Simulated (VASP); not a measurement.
Write the native input for VASP 6.6.1 that does the following.

- Task: single point
- Functional: PBE
- Potentials or basis: VASP PAW PBE potentials, release 64 (Ag, Pt)
- Cutoff: 520 eV
- k mesh: 10 × 10 × 10
- Occupations: gaussian, width 0.1 eV
- Spin: no spin polarisation
- Dipole correction: no
- Further INCAR settings: ALGO = Fast; EDIFF = 1e-06; NBANDS = 28

The structure of AgPt3 lies in POSCAR:

```
AgPt3
1.0
    3.9039780000      0.0000000000      0.0000000000
    0.0000000000      3.9039780000      0.0000000000
    0.0000000000      0.0000000000      3.9624780000
Ag Pt
1 3
Direct
    0.0000000000      0.0000000000      0.0000000000
    0.0000000000      0.5000000000      0.5362618862
    0.5000000000      0.0000000000      0.4637381138
    0.5000000000      0.5000000000      0.0000000000
```

The cell isn't the ideal one: strained and moved within a subgroup.

These files were run (other wordings do the same):

INCAR

```
PREC     = Accurate       # precision mode
ENCUT    = 520            # plane-wave cutoff, eV
EDIFF    = 1E-6           # SCF threshold, eV
ISMEAR   = 0              # smearing method
SIGMA    = 0.1            # smearing width, eV
LREAL    = F              # projectors in reciprocal space
LASPH    = T              # aspherical terms in the spheres
NELM     = 100            # most SCF steps
ALGO     = Fast           # electronic algorithm
ISIF     = 2              # what is computed and relaxed
LWAVE    = F              # write WAVECAR
LCHARG   = T              # write CHGCAR
GGA      = PE             # functional
LELF     = T              # ELF
LVHAR    = T            
NBANDS   = 28             # bands
```

KPOINTS

```
regular mesh
0
Gamma
  10 10 10
```

Potentials or basis: VASP PAW PBE potentials, release 64 (Ag, Pt).

Launch:

```console
$ cat potpaw_PBE.64/Ag/POTCAR potpaw_PBE.64/Pt/POTCAR > POTCAR
$ mpirun -np 1 vasp_std > vasp.out
```

It gave:

```
Pressure               : 15.7 GPa
Largest force          : 1.739 eV/Å
Band gap on the k mesh : none (metal or under the smearing width)
```

Caveat: so large a pressure means that the cell lies far from this level's equilibrium, or that cutoff or potentials fall short; forces of over 1 eV/Å show positions far from the minimum, so gaps and moduli don't describe the material at rest.

Wall time 2.1 min on 1 thread of Intel(R) Xeon(R) Platinum 8488C (Sapphire Rapids), with other jobs on the host, peak memory 0.3 GiB.
